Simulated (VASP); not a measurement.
# RbTl3 (Fm-3m) in VASP: single point with PBEsol

Aim: the single point of RbTl3 with PBEsol.

Program: VASP 6.6.1. These are calculated values, not measurements. Logs are shortened: lines on timing, memory, paths and dates and some standing lists are left out, and cuts for length are marked.

## 1. The cell of the first run

It takes space group Fm-3m (No. 225, cubic). The conventional cell has a = 7.949 Å, b = 7.949 Å, c = 7.949 Å, α = 90.00°, β = 90.00°, γ = 90.00°. Within 4.5 Å of Rb (site symmetry m-3m) lie 14 Tl at 3.44 to 3.97 Å. Tl (site symmetry -43m) has 4 Rb at 3.44 Å and 10 Tl at 3.44 to 3.97 Å within 4.5 Å. Tl (site symmetry m-3m) has 8 Tl at 3.44 Å and 6 Rb at 3.97 Å within 4.5 Å.

## 2. Single point, PBEsol

File INCAR:

```
SYSTEM = RbTl3
ALGO = Normal
EDIFF = 1E-6
ENCUT = 520
GGA = PS
ISIF = 2
ISMEAR = -1
LASPH = .TRUE.
LCHARG = .FALSE.
LREAL = .FALSE.
LWAVE = .FALSE.
NBANDS = 32
NELM = 80
PREC = Accurate
SIGMA = 0.05
```

File KPOINTS:

```
k-points
0
G
  9 9 9
  0 0 0
```

File POSCAR:

```
RbTl3
1.0
    0.0000000000      3.9746923794      3.9746923794
    3.9746923794      0.0000000000      3.9746923794
    3.9746923794      3.9746923794      0.0000000000
Rb Tl
1 3
Direct
    0.0000000000      0.0000000000      0.0000000000
    0.2500000000      0.2500000000      0.2500000000
    0.7500000000      0.7500000000      0.7500000000
    0.5000000000      0.5000000000      0.5000000000
```

Potentials or basis: VASP PAW PBE potentials, release 64 (Rb_sv, Tl_d).

The run is started by

```bash
$ cat potpaw_PBE.64/Rb_sv/POTCAR potpaw_PBE.64/Tl_d/POTCAR > POTCAR
$ mpirun -np 1 vasp_std > vasp.out
```

OUTCAR:

```text
SYSTEM = RbTl3
   EDIFF = 1E-6
   ENCUT = 520
   GGA = PS
   ISIF = 2
   ISMEAR = -1
   LASPH = .TRUE.
   LREAL = .FALSE.
   NELM = 80
   PREC = Accurate

 ion  position               nearest neighbor table
   1  0.000  0.000  0.000-   3 3.44   3 3.44   3 3.44   2 3.44   3 3.44   2 3.44   2 3.44   2 3.44
                             4 3.97   4 3.97   4 3.97   4 3.97   4 3.97   4 3.97
   2  0.250  0.250  0.250-   1 3.44   1 3.44   1 3.44   1 3.44   4 3.44   4 3.44   4 3.44   4 3.44
                             3 3.97   3 3.97   3 3.97   3 3.97   3 3.97   3 3.97
   3  0.750  0.750  0.750-   4 3.44   4 3.44   4 3.44   1 3.44   4 3.44   1 3.44   1 3.44   1 3.44
                             2 3.97   2 3.97   2 3.97   2 3.97   2 3.97   2 3.97
   4  0.500  0.500  0.500-   2 3.44   2 3.44   2 3.44   2 3.44   3 3.44   3 3.44   3 3.44   3 3.44
                             1 3.97   1 3.97   1 3.97   1 3.97   1 3.97   1 3.97

  LATTYP: Found a face centered cubic cell.
 ALAT       =     7.9493847588

  Lattice vectors:

 A1 = (   0.0000000000,   3.9746923794,   3.9746923794)
 A2 = (   3.9746923794,   0.0000000000,   3.9746923794)
 A3 = (   3.9746923794,   3.9746923794,   0.0000000000)

Analysis of symmetry for initial positions (statically):
=====================================================================
 Subroutine PRICEL returns:
 Original cell was already a primitive cell.

 Routine SETGRP: Setting up the symmetry group for a
 face centered cubic supercell.

 Subroutine GETGRP returns: Found 48 space group operations
 (whereof 48 operations were pure point group operations)
 out of a pool of 48 trial point group operations.

The static configuration has the point symmetry O_h .

Analysis of symmetry for dynamics (positions and initial velocities):
=====================================================================
 Subroutine PRICEL returns:
 Original cell was already a primitive cell.

 Routine SETGRP: Setting up the symmetry group for a
 face centered cubic supercell.

 Subroutine GETGRP returns: Found 48 space group operations
 (whereof 48 operations were pure point group operations)
 out of a pool of 48 trial point group operations.

The dynamic configuration has the point symmetry O_h .

 Subroutine INISYM returns: Found 48 space group operations
 (whereof 48 operations are pure point group operations),
 and found     1 'primitive' translations

----------------------------------------------------------------------------------------

                                     Primitive cell

  volume of cell :     125.5858

  direct lattice vectors                    reciprocal lattice vectors
     0.000000000  3.974692379  3.974692379    -0.125795899  0.125795899  0.125795899
     3.974692379  0.000000000  3.974692379     0.125795899 -0.125795899  0.125795899
     3.974692379  3.974692379  0.000000000     0.125795899  0.125795899 -0.125795899

  length of vectors
     5.621063869  5.621063869  5.621063869     0.217884888  0.217884888  0.217884888

  position of ions in fractional coordinates (direct lattice)
     0.000000000  0.000000000  0.000000000
     0.250000000  0.250000000  0.250000000
     0.750000000  0.750000000  0.750000000
     0.500000000  0.500000000  0.500000000

  ion indices of the primitive-cell ions
   primitive index   ion index
                 1           1
                 2           2
                 3           3
                 4           4

----------------------------------------------------------------------------------------

 KPOINTS: k-points

Automatic generation of k-mesh.
 Grid dimensions read from file:
 generate k-points for:    9    9    9

 Generating k-lattice:

  Cartesian coordinates                     Fractional coordinates (reciprocal lattice)
    -0.013977322  0.013977322  0.013977322     0.111111111  0.000000000  0.000000000
     0.013977322 -0.013977322  0.013977322     0.000000000  0.111111111  0.000000000
     0.013977322  0.013977322 -0.013977322     0.000000000  0.000000000  0.111111111

  Length of vectors
     0.024209432  0.024209432  0.024209432

  Shift w.r.t. Gamma in fractional coordinates (k-lattice)
     0.000000000  0.000000000  0.000000000

 Subroutine IBZKPT returns following result:
 ===========================================

 Found     35 irreducible k-points:

 Following reciprocal coordinates:
            Coordinates               Weight
  0.000000  0.000000  0.000000      1.000000
  0.111111  0.000000  0.000000      8.000000
  0.222222  0.000000  0.000000      8.000000
  0.333333  0.000000  0.000000      8.000000
  0.444444  0.000000  0.000000      8.000000
  0.111111  0.111111  0.000000      6.000000
[... 16 lines left out ...]
 -0.333333  0.333333  0.000000     12.000000
  0.444444  0.444444  0.000000      6.000000
 [... further k-points ...]
   k-points           NKPTS =     35   k-points in BZ     NKDIM =     35   number of bands    NBANDS=     32
   number of dos      NEDOS =    301   number of ions     NIONS =      4
   total plane-waves  NPLWV =  74088
   dimension x,y,z NGX =    42 NGY =   42 NGZ =   42
   dimension x,y,z NGXF=    84 NGYF=   84 NGZF=   84
   ions per type =               1   3
   NGX,Y,Z   is equivalent  to a cutoff of  12.42, 12.42, 12.42 a.u.
   NGXF,Y,Z  is equivalent  to a cutoff of  24.84, 24.84, 24.84 a.u.
 SYSTEM =  RbTl3
   PREC   = accura    normal or accurate (medium, high low for compatibility)
   ISTART =      0    job   : 0-new  1-cont  2-samecut
   ICHARG =      2    charge: 1-file 2-atom 10-const
   ISPIN  =      1    spin polarized calculation?
   LNONCOLLINEAR =      F non collinear calculations
   LSORBIT =      F    spin-orbit coupling
   LASPH  =      T    aspherical Exc in radial PAW
   ENCUT  =  520.0 eV  38.22 Ry    6.18 a.u.  10.45 10.45 10.45*2*pi/ulx,y,z
   NELM   =     80;   NELMIN=  2; NELMDL= -5     # of ELM steps
   EDIFF  = 0.1E-05   stopping-criterion for ELM
   LREAL  =      F    real-space projection
   EDIFFG = 0.1E-04   stopping-criterion for IOM
   NSW    =      0    number of steps for IOM
   IBRION =     -1    ionic relax: 0-MD 1-quasi-New 2-CG
   NFREE  =      0    steps in history (QN), initial steepest desc. (CG)
   ISIF   =      2    stress and relaxation
   ISYM   =      2    0-nonsym 1-usesym 2-fastsym
   POTIM  = 0.5000    time-step for ionic-motion
   TEBEG  =    0.0;   TEEND  =   0.0 temperature during run
   PSTRESS=    0.0 pullay stress
   NELECT =      48.0000    total number of electrons
   NUPDOWN=      -1.0000    fix difference up-down
   EMIN   =  10.00;   EMAX   =-10.00  energy-range for DOS
   EFERMI =   0.00;   METHOD = LEGACY
   ISMEAR =    -1;   SIGMA  =   0.05  broadening in eV -4-tet -1-fermi 0-gaus
   EFERMI_NEDOS =   21; number of points for ismear=-14 and -15
   IALGO  =     38    algorithm
   IMIX   =      4    mixing-type and parameters
     AMIX     =   0.40;   BMIX     =  1.00
     AMIX_MAG =   1.60;   BMIX_MAG =  1.00
  volume/ion in A,a.u.               =      31.40       211.87
  Fermi-wavevector in a.u.,A,eV,Ry     =   1.188069  2.245125 19.204737  1.411508
  Thomas-Fermi vector in A             =   2.324207
   LORBIT       =      0    0 simple, 1 ext, 2 COOP (PROOUT), +10 PAW based schemes
   GGA     = PS    functional components
   LHFCALC =     F    Hartree Fock is set to
   AEXX    =    0.0000 exact exchange contribution
   IVDW    =     0    specifies the selected vdW correction
   LEPSILON=     F    determine dielectric tensor
   LRPA    =     F    only Hartree local field effects (RPA)
 non-spin polarized calculation
  energy-cutoff  :      520.00
  volume of cell :      125.59
 maximum number of plane-waves:      3399
 NGX is ok and might be reduce to    42
   NGX = 21   NGY = 21   NGZ = 21

 number of electron      48.0000009 magnetization

 Free energy of the ion-electron system (eV)
  ---------------------------------------------------
  ext. energy  EPLUGINS =         0.00000000
  ---------------------------------------------------
  free energy    TOTEN  =        -8.96078626 eV

  energy without entropy =       -8.94319342  energy(sigma->0) =       -8.95198984

 E-fermi :   4.7744     XC(G=0):  -9.6618

 val. band max:        4.6255949868   @ k =  -0.4444   0.2222   0.1111
 cond. band min:       4.8190169999   @ k =  -0.4444   0.2222   0.1111
 fundamental gap:      0.1934220131
 Fermi energy:         4.7743984395

 k-point     1 :       0.0000    0.0000    0.0000
  band No.  band energies     occupation
      1     -22.6218      2.00000
      2      -7.2873      2.00000
      3      -7.2873      2.00000
      4      -7.2873      2.00000
      5      -6.9108      2.00000
      6      -6.9108      2.00000
[... 24 lines left out ...]
     31       9.4683      0.00000
     32       9.4683      0.00000

 k-point     2 :       0.1111    0.0000    0.0000
  band No.  band energies     occupation
      1     -22.6216      2.00000
      2      -7.2853      2.00000
      3      -7.2853      2.00000
      4      -7.2767      2.00000
      5      -6.8960      2.00000
      6      -6.8960      2.00000
[... 24 lines left out ...]
     31       8.9951      0.00000
     32       9.5881      0.00000

 k-point     3 :       0.2222    0.0000    0.0000
  band No.  band energies     occupation
      1     -22.6210      2.00000
      2      -7.2779      2.00000
      3      -7.2779      2.00000
      4      -7.2328      2.00000
      5      -6.8607      2.00000
      6      -6.8607      2.00000
[... 24 lines left out ...]
     31       8.9810      0.00000
     32      10.1171      0.00000

 k-point     4 :       0.3333    0.0000    0.0000
  band No.  band energies     occupation
      1     -22.6204      2.00000
      2      -7.2654      2.00000
      3      -7.2654      2.00000
      4      -7.1524      2.00000
      5      -6.8271      2.00000
      6      -6.8271      2.00000
[... 24 lines left out ...]
     31       9.9724      0.00000
     32      10.9728      0.00000

 k-point     5 :       0.4444    0.0000    0.0000
  band No.  band energies     occupation
      1     -22.6200      2.00000
      2      -7.2549      2.00000
      3      -7.2549      2.00000
      4      -7.0928      2.00000
      5      -6.8387      2.00000
      6      -6.8070      2.00000
[... 584 lines left out ...]
     31      10.0634      0.00000
     32      10.2255      0.00000

 k-point    22 :      -0.4444    0.3333    0.0000
  band No.  band energies     occupation
      1     -22.6194      2.00000
      2      -7.1777      2.00000
      3      -7.1691      2.00000
      4      -7.1230      2.00000
      5      -6.8705      2.00000
      6      -6.8594      2.00000
[... 24 lines left out ...]
     31      10.2398      0.00000
     32      11.3061      0.00000

 k-point    23 :      -0.3333    0.3333    0.0000
  band No.  band energies     occupation
      1     -22.6195      2.00000
      2      -7.2027      2.00000
      3      -7.1506      2.00000
      4      -7.1329      2.00000
      5      -6.8690      2.00000
      6      -6.8500      2.00000
[... 24 lines left out ...]
     31      11.4853      0.00000
     32      11.5107      0.00000

 k-point    24 :       0.4444    0.4444    0.0000
  band No.  band energies     occupation
      1     -22.6194      2.00000
      2      -7.1704      2.00000
      3      -7.1306      2.00000
      4      -7.1306      2.00000
      5      -6.8680      2.00000
      6      -6.8680      2.00000
[... 24 lines left out ...]
     31      10.3606      0.00000
     32      10.3606      0.00000

 [... further k-points ...]

------------------------ aborting loop because EDIFF is reached ----------------------------------------

  FORCE on cell =-STRESS in cart. coord.  units (eV):
  Direction    XX          YY          ZZ          XY          YZ          ZX
  --------------------------------------------------------------------------------------
  -------------------------------------------------------------------------------------
  Total       -0.0493054     -0.0493054     -0.0493054      0.0000000      0.0000000     -0.0000000
  in kB       -0.6290204     -0.6290204     -0.6290204      0.0000000      0.0000000     -0.0000000
  external PRESSURE =      -0.6290204 kB  Pullay stress =       0.0000000 kB

 VOLUME and BASIS-vectors are now :
 -----------------------------------------------------------------------------
  energy-cutoff  :      520.00
  volume of cell :      125.59
      direct lattice vectors                 reciprocal lattice vectors
     0.000000000  3.974692379  3.974692379    -0.125795899  0.125795899  0.125795899
     3.974692379  0.000000000  3.974692379     0.125795899 -0.125795899  0.125795899
     3.974692379  3.974692379  0.000000000     0.125795899  0.125795899 -0.125795899

 POSITION                                       TOTAL-FORCE (eV/Angst)
 -----------------------------------------------------------------------------------
      0.00000      0.00000      0.00000         0.000000      0.000000      0.000000
      1.98735      1.98735      1.98735         0.000000      0.000000     -0.000000
      5.96204      5.96204      5.96204        -0.000000     -0.000000     -0.000000
      3.97469      3.97469      3.97469         0.000000      0.000000      0.000000
 -----------------------------------------------------------------------------------
    total drift:                               -0.000000     -0.000000      0.000000

  FREE ENERGIE OF THE ION-ELECTRON SYSTEM (eV)
  ---------------------------------------------------
  free  energy   TOTEN  =        -8.9607862578 eV

  energy  without entropy=       -8.9431934212  energy(sigma->0) =       -8.95198984
```

Run time: 75 s. Hardware: 1 thread of AMD EPYC 9R45 (Zen 5), shared host; peak memory 0.29 GiB.

Results:

```
Free energy            : -8.9608 eV
Pressure               : -0.1 GPa
Band gap on the k mesh : zero (bands 24 and 25 overlap by 0.31 eV)
```

Caveat: the PAW data sets were made with another functional, which shifts forces and pressure a little; spin-orbit coupling is left out, which moves the levels of the heavy elements.

The gap in the log of VASP goes by the Fermi energy; the results here count the filled bands.